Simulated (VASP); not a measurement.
# SrIr2 (Fd-3m) in VASP: notebook

The runs below take SrIr2 through single point, with PBEsol.

All numbers are computed with VASP 6.6.1; they aren't measurements. Logs are shortened: lines on timing, memory, paths and dates and some standing lists are left out, and cuts for length are marked.

## Step 1: The crystal as given

Symmetry: Fd-3m, No. 227, cubic system. The conventional cell has a = 7.801 Å, b = 7.801 Å, c = 7.801 Å, α = 90.00°, β = 90.00°, γ = 90.00°. Sr (site symmetry -43m) has 12 Ir at 3.23 Å and 4 Sr at 3.38 Å as nearest neighbours. Ir (site symmetry -3m) has 6 Ir at 2.76 Å as nearest neighbours.

## Step 2: Single point, PBEsol

INCAR

```
  PREC = Accurate
  ENCUT = 520
  EDIFF = 1E-6
  ISMEAR = -1
  SIGMA = 0.15
  LREAL = F
  LASPH = T
  NELM = 100
  ALGO = Normal
  ISIF = 2
  LWAVE = F
  LCHARG = F
  GGA = PS
  NBANDS = 37
```

KPOINTS

```
regular mesh
0
Gamma
  6 6 6
```

POSCAR

```
SrIr2
1.0
    0.0000000000      3.9006637047      3.9006637047
    3.9006637047      0.0000000000      3.9006637047
    3.9006637047      3.9006637047      0.0000000000
Sr Ir
2 4
Direct
    0.0000000000      0.0000000000      0.0000000000
    0.2500000000      0.2500000000      0.2500000000
    0.6250000000      0.6250000000      0.6250000000
    0.1250000000      0.6250000000      0.6250000000
    0.6250000000      0.6250000000      0.1250000000
    0.6250000000      0.1250000000      0.6250000000
```

Potentials or basis: VASP PAW PBE potentials, release 64 (Sr_sv, Ir).

Command:

```console
$ cat potpaw_PBE.64/Sr_sv/POTCAR potpaw_PBE.64/Ir/POTCAR > POTCAR
$ mpirun -np 1 vasp_std > vasp.out
```

OUTCAR:

```text
PREC = Accurate
   ENCUT = 520
   EDIFF = 1E-6
   ISMEAR = -1
   LREAL = F
   LASPH = T
   NELM = 100
   ISIF = 2
   GGA = PS

 ion  position               nearest neighbor table
   1  0.000  0.000  0.000-   6 3.23   4 3.23   3 3.23   3 3.23   5 3.23   5 3.23   3 3.23   4 3.23
                             6 3.23   4 3.23   5 3.23   6 3.23   2 3.38   2 3.38   2 3.38   2 3.38
   2  0.250  0.250  0.250-   3 3.23   4 3.23   6 3.23   4 3.23   4 3.23   6 3.23   3 3.23   5 3.23
                             5 3.23   3 3.23   5 3.23   6 3.23   1 3.38   1 3.38   1 3.38   1 3.38
   3  0.625  0.625  0.625-   4 2.76   5 2.76   6 2.76   5 2.76   6 2.76   4 2.76   1 3.23   2 3.23
                             1 3.23   2 3.23   1 3.23   2 3.23
   4  0.125  0.625  0.625-   3 2.76   5 2.76   6 2.76   3 2.76   5 2.76   6 2.76   2 3.23   1 3.23
                             2 3.23   1 3.23   1 3.23   2 3.23
   5  0.625  0.625  0.125-   3 2.76   3 2.76   4 2.76   6 2.76   6 2.76   4 2.76   1 3.23   2 3.23
                             1 3.23   2 3.23   1 3.23   2 3.23
   6  0.625  0.125  0.625-   3 2.76   5 2.76   3 2.76   4 2.76   5 2.76   4 2.76   1 3.23   2 3.23
                             2 3.23   1 3.23   1 3.23   2 3.23

  LATTYP: Found a face centered cubic cell.
 ALAT       =     7.8013274094

  Lattice vectors:

 A1 = (   0.0000000000,   3.9006637047,   3.9006637047)
 A2 = (   3.9006637047,   0.0000000000,   3.9006637047)
 A3 = (   3.9006637047,   3.9006637047,   0.0000000000)

Analysis of symmetry for initial positions (statically):
=====================================================================
 Subroutine PRICEL returns:
 Original cell was already a primitive cell.

 Routine SETGRP: Setting up the symmetry group for a
 face centered cubic supercell.

 Subroutine GETGRP returns: Found 48 space group operations
 (whereof 24 operations were pure point group operations)
 out of a pool of 48 trial point group operations.

The static configuration has the point symmetry T_d .
 The point group associated with its full space group is O_h .

Analysis of symmetry for dynamics (positions and initial velocities):
=====================================================================
 Subroutine PRICEL returns:
 Original cell was already a primitive cell.

 Routine SETGRP: Setting up the symmetry group for a
 face centered cubic supercell.

 Subroutine GETGRP returns: Found 48 space group operations
 (whereof 24 operations were pure point group operations)
 out of a pool of 48 trial point group operations.

The dynamic configuration has the point symmetry T_d .
 The point group associated with its full space group is O_h .

 Subroutine INISYM returns: Found 48 space group operations
 (whereof 24 operations are pure point group operations),
 and found     1 'primitive' translations

----------------------------------------------------------------------------------------

                                     Primitive cell

  volume of cell :     118.6986

  direct lattice vectors                    reciprocal lattice vectors
     0.000000000  3.900663705  3.900663705    -0.128183314  0.128183314  0.128183314
     3.900663705  0.000000000  3.900663705     0.128183314 -0.128183314  0.128183314
     3.900663705  3.900663705  0.000000000     0.128183314  0.128183314 -0.128183314

  length of vectors
     5.516371513  5.516371513  5.516371513     0.222020012  0.222020012  0.222020012

  position of ions in fractional coordinates (direct lattice)
     0.000000000  0.000000000  0.000000000
     0.250000000  0.250000000  0.250000000
     0.625000000  0.625000000  0.625000000
     0.125000000  0.625000000  0.625000000
     0.625000000  0.625000000  0.125000000
     0.625000000  0.125000000  0.625000000

  ion indices of the primitive-cell ions
   primitive index   ion index
                 1           1
                 2           2
                 3           3
                 4           4
                 5           5
                 6           6

----------------------------------------------------------------------------------------

 KPOINTS: regular mesh

Automatic generation of k-mesh.
 Grid dimensions read from file:
 generate k-points for:    6    6    6

 Generating k-lattice:

  Cartesian coordinates                     Fractional coordinates (reciprocal lattice)
    -0.021363886  0.021363886  0.021363886     0.166666667  0.000000000  0.000000000
     0.021363886 -0.021363886  0.021363886     0.000000000  0.166666667  0.000000000
     0.021363886  0.021363886 -0.021363886     0.000000000  0.000000000  0.166666667

  Length of vectors
     0.037003335  0.037003335  0.037003335

  Shift w.r.t. Gamma in fractional coordinates (k-lattice)
     0.000000000  0.000000000  0.000000000

 Subroutine IBZKPT returns following result:
 ===========================================

 Found     16 irreducible k-points:

 Following reciprocal coordinates:
            Coordinates               Weight
  0.000000  0.000000  0.000000      1.000000
  0.166667  0.000000  0.000000      8.000000
  0.333333  0.000000  0.000000      8.000000
  0.500000  0.000000  0.000000      4.000000
  0.166667  0.166667  0.000000      6.000000
  0.333333  0.166667  0.000000     24.000000
[... 8 lines left out ...]
 -0.333333  0.333333  0.166667     24.000000
 -0.333333  0.500000  0.166667     12.000000
   k-points           NKPTS =     16   k-points in BZ     NKDIM =     16   number of bands    NBANDS=     37
   number of dos      NEDOS =    301   number of ions     NIONS =      6
   total plane-waves  NPLWV =  74088
   dimension x,y,z NGX =    42 NGY =   42 NGZ =   42
   dimension x,y,z NGXF=    84 NGYF=   84 NGZF=   84
   ions per type =               2   4
   NGX,Y,Z   is equivalent  to a cutoff of  12.66, 12.66, 12.66 a.u.
   NGXF,Y,Z  is equivalent  to a cutoff of  25.31, 25.31, 25.31 a.u.
 SYSTEM =  unknown system
   PREC   = accura    normal or accurate (medium, high low for compatibility)
   ISTART =      0    job   : 0-new  1-cont  2-samecut
   ICHARG =      2    charge: 1-file 2-atom 10-const
   ISPIN  =      1    spin polarized calculation?
   LNONCOLLINEAR =      F non collinear calculations
   LSORBIT =      F    spin-orbit coupling
   LASPH  =      T    aspherical Exc in radial PAW
   ENCUT  =  520.0 eV  38.22 Ry    6.18 a.u.  10.26 10.26 10.26*2*pi/ulx,y,z
   NELM   =    100;   NELMIN=  2; NELMDL= -5     # of ELM steps
   EDIFF  = 0.1E-05   stopping-criterion for ELM
[... 8 lines left out ...]
   TEBEG  =    0.0;   TEEND  =   0.0 temperature during run
   PSTRESS=    0.0 pullay stress
   NELECT =      56.0000    total number of electrons
   NUPDOWN=      -1.0000    fix difference up-down
   EMIN   =  10.00;   EMAX   =-10.00  energy-range for DOS
   EFERMI =   0.00;   METHOD = LEGACY
   ISMEAR =    -1;   SIGMA  =   0.15  broadening in eV -4-tet -1-fermi 0-gaus
   EFERMI_NEDOS =   21; number of points for ismear=-14 and -15
   IALGO  =     38    algorithm
   IMIX   =      4    mixing-type and parameters
     AMIX     =   0.40;   BMIX     =  1.00
     AMIX_MAG =   1.60;   BMIX_MAG =  1.00
  volume/ion in A,a.u.               =      19.78       133.50
  Fermi-wavevector in a.u.,A,eV,Ry     =   1.274449  2.408359 22.098845  1.624219
  Thomas-Fermi vector in A             =   2.407216
   LORBIT       =      0    0 simple, 1 ext, 2 COOP (PROOUT), +10 PAW based schemes
   GGA     = PS    functional components
   LHFCALC =     F    Hartree Fock is set to
   AEXX    =    0.0000 exact exchange contribution
   IVDW    =     0    specifies the selected vdW correction
   LEPSILON=     F    determine dielectric tensor
   LRPA    =     F    only Hartree local field effects (RPA)
 non-spin polarized calculation
  energy-cutoff  :      520.00
  volume of cell :      118.70
 maximum number of plane-waves:      3250
 NGX is ok and might be reduce to    42
   NGX = 21   NGY = 21   NGZ = 21

 number of electron      56.0000004 magnetization

 Free energy of the ion-electron system (eV)
  ---------------------------------------------------
  ext. energy  EPLUGINS =         0.00000000
  ---------------------------------------------------
  free energy    TOTEN  =       -44.39240639 eV

  energy without entropy =      -43.92720313  energy(sigma->0) =      -44.15980476

 E-fermi :   5.5042     XC(G=0): -11.7996

 val. band max:        5.4880536259   @ k =   0.5000   0.0000   0.0000
 cond. band min:       5.5168880920   @ k =   0.5000   0.3333   0.1667
 fundamental gap:      0.0288344662
 Fermi energy:         5.5042425948

 k-point     1 :       0.0000    0.0000    0.0000
  band No.  band energies     occupation
      1     -28.5233      2.00000
      2     -28.3386      2.00000
      3     -10.9001      2.00000
      4     -10.9001      2.00000
      5     -10.9001      2.00000
      6     -10.4118      2.00000
[... 29 lines left out ...]
     36       9.9764      0.00000
     37       9.9764      0.00000

 k-point     2 :       0.1667    0.0000    0.0000
  band No.  band energies     occupation
      1     -28.5139      2.00000
      2     -28.3479      2.00000
      3     -10.9108      2.00000
      4     -10.9108      2.00000
      5     -10.8968      2.00000
      6     -10.4303      2.00000
[... 29 lines left out ...]
     36       9.7839      0.00000
     37       9.7839      0.00000

 k-point     3 :       0.3333    0.0000    0.0000
  band No.  band energies     occupation
      1     -28.4910      2.00000
      2     -28.3703      2.00000
      3     -10.9300      2.00000
      4     -10.9300      2.00000
      5     -10.9270      2.00000
      6     -10.4233      2.00000
[... 29 lines left out ...]
     36       9.4466      0.00000
     37       9.4466      0.00000
[... 441 lines left out ...]
 k-point    15 :      -0.3333    0.3333    0.1667
  band No.  band energies     occupation
      1     -28.4530      2.00000
      2     -28.4079      2.00000
      3     -11.0466      2.00000
      4     -10.9881      2.00000
      5     -10.7533      2.00000
      6     -10.5687      2.00000
[... 29 lines left out ...]
     36       9.5668      0.00000
     37      10.5790      0.00000

 k-point    16 :      -0.3333    0.5000    0.1667
  band No.  band energies     occupation
      1     -28.4304      2.00000
      2     -28.4304      2.00000
      3     -11.0249      2.00000
      4     -11.0249      2.00000
      5     -10.6644      2.00000
      6     -10.6644      2.00000
[... 29 lines left out ...]
     36       9.7438      0.00000
     37      10.8423      0.00000

------------------------ aborting loop because EDIFF is reached ----------------------------------------

  FORCE on cell =-STRESS in cart. coord.  units (eV):
  Direction    XX          YY          ZZ          XY          YZ          ZX
  --------------------------------------------------------------------------------------
  -------------------------------------------------------------------------------------
  Total       -6.0653151     -6.0653151     -6.0653151     -0.0000000     -0.0000000      0.0000000
  in kB      -81.8688009    -81.8688009    -81.8688009     -0.0000000     -0.0000000      0.0000000
  external PRESSURE =     -81.8688009 kB  Pullay stress =       0.0000000 kB

 VOLUME and BASIS-vectors are now :
 -----------------------------------------------------------------------------
  energy-cutoff  :      520.00
  volume of cell :      118.70
      direct lattice vectors                 reciprocal lattice vectors
     0.000000000  3.900663705  3.900663705    -0.128183314  0.128183314  0.128183314
     3.900663705  0.000000000  3.900663705     0.128183314 -0.128183314  0.128183314
     3.900663705  3.900663705  0.000000000     0.128183314  0.128183314 -0.128183314

 POSITION                                       TOTAL-FORCE (eV/Angst)
 -----------------------------------------------------------------------------------
      0.00000      0.00000      0.00000         0.000000      0.000000      0.000000
      1.95033      1.95033      1.95033        -0.000000     -0.000000     -0.000000
      4.87583      4.87583      4.87583         0.000000      0.000000      0.000000
      4.87583      2.92550      2.92550         0.000000      0.000000      0.000000
      2.92550      2.92550      4.87583         0.000000      0.000000      0.000000
      2.92550      4.87583      2.92550         0.000000      0.000000      0.000000
 -----------------------------------------------------------------------------------
    total drift:                                0.000000      0.000000      0.000000

  FREE ENERGIE OF THE ION-ELECTRON SYSTEM (eV)
  ---------------------------------------------------
  free  energy   TOTEN  =       -44.3924063927 eV

  energy  without entropy=      -43.9272031286  energy(sigma->0) =      -44.15980476
```

Run time: 77 s. Hardware: 1 thread of Intel Xeon Platinum 8488C (Sapphire Rapids), shared host; peak memory 0.28 GiB.

Results:

```yaml
Free_energy: -44.3924 eV
Pressure: -8.2 GPa
Band_gap_on_the_k_mesh: none (metal or under the smearing width)
```

Caveat: the PAW data sets were made with another functional, which shifts forces and pressure a little.

(Continued in part 2 of 2.)
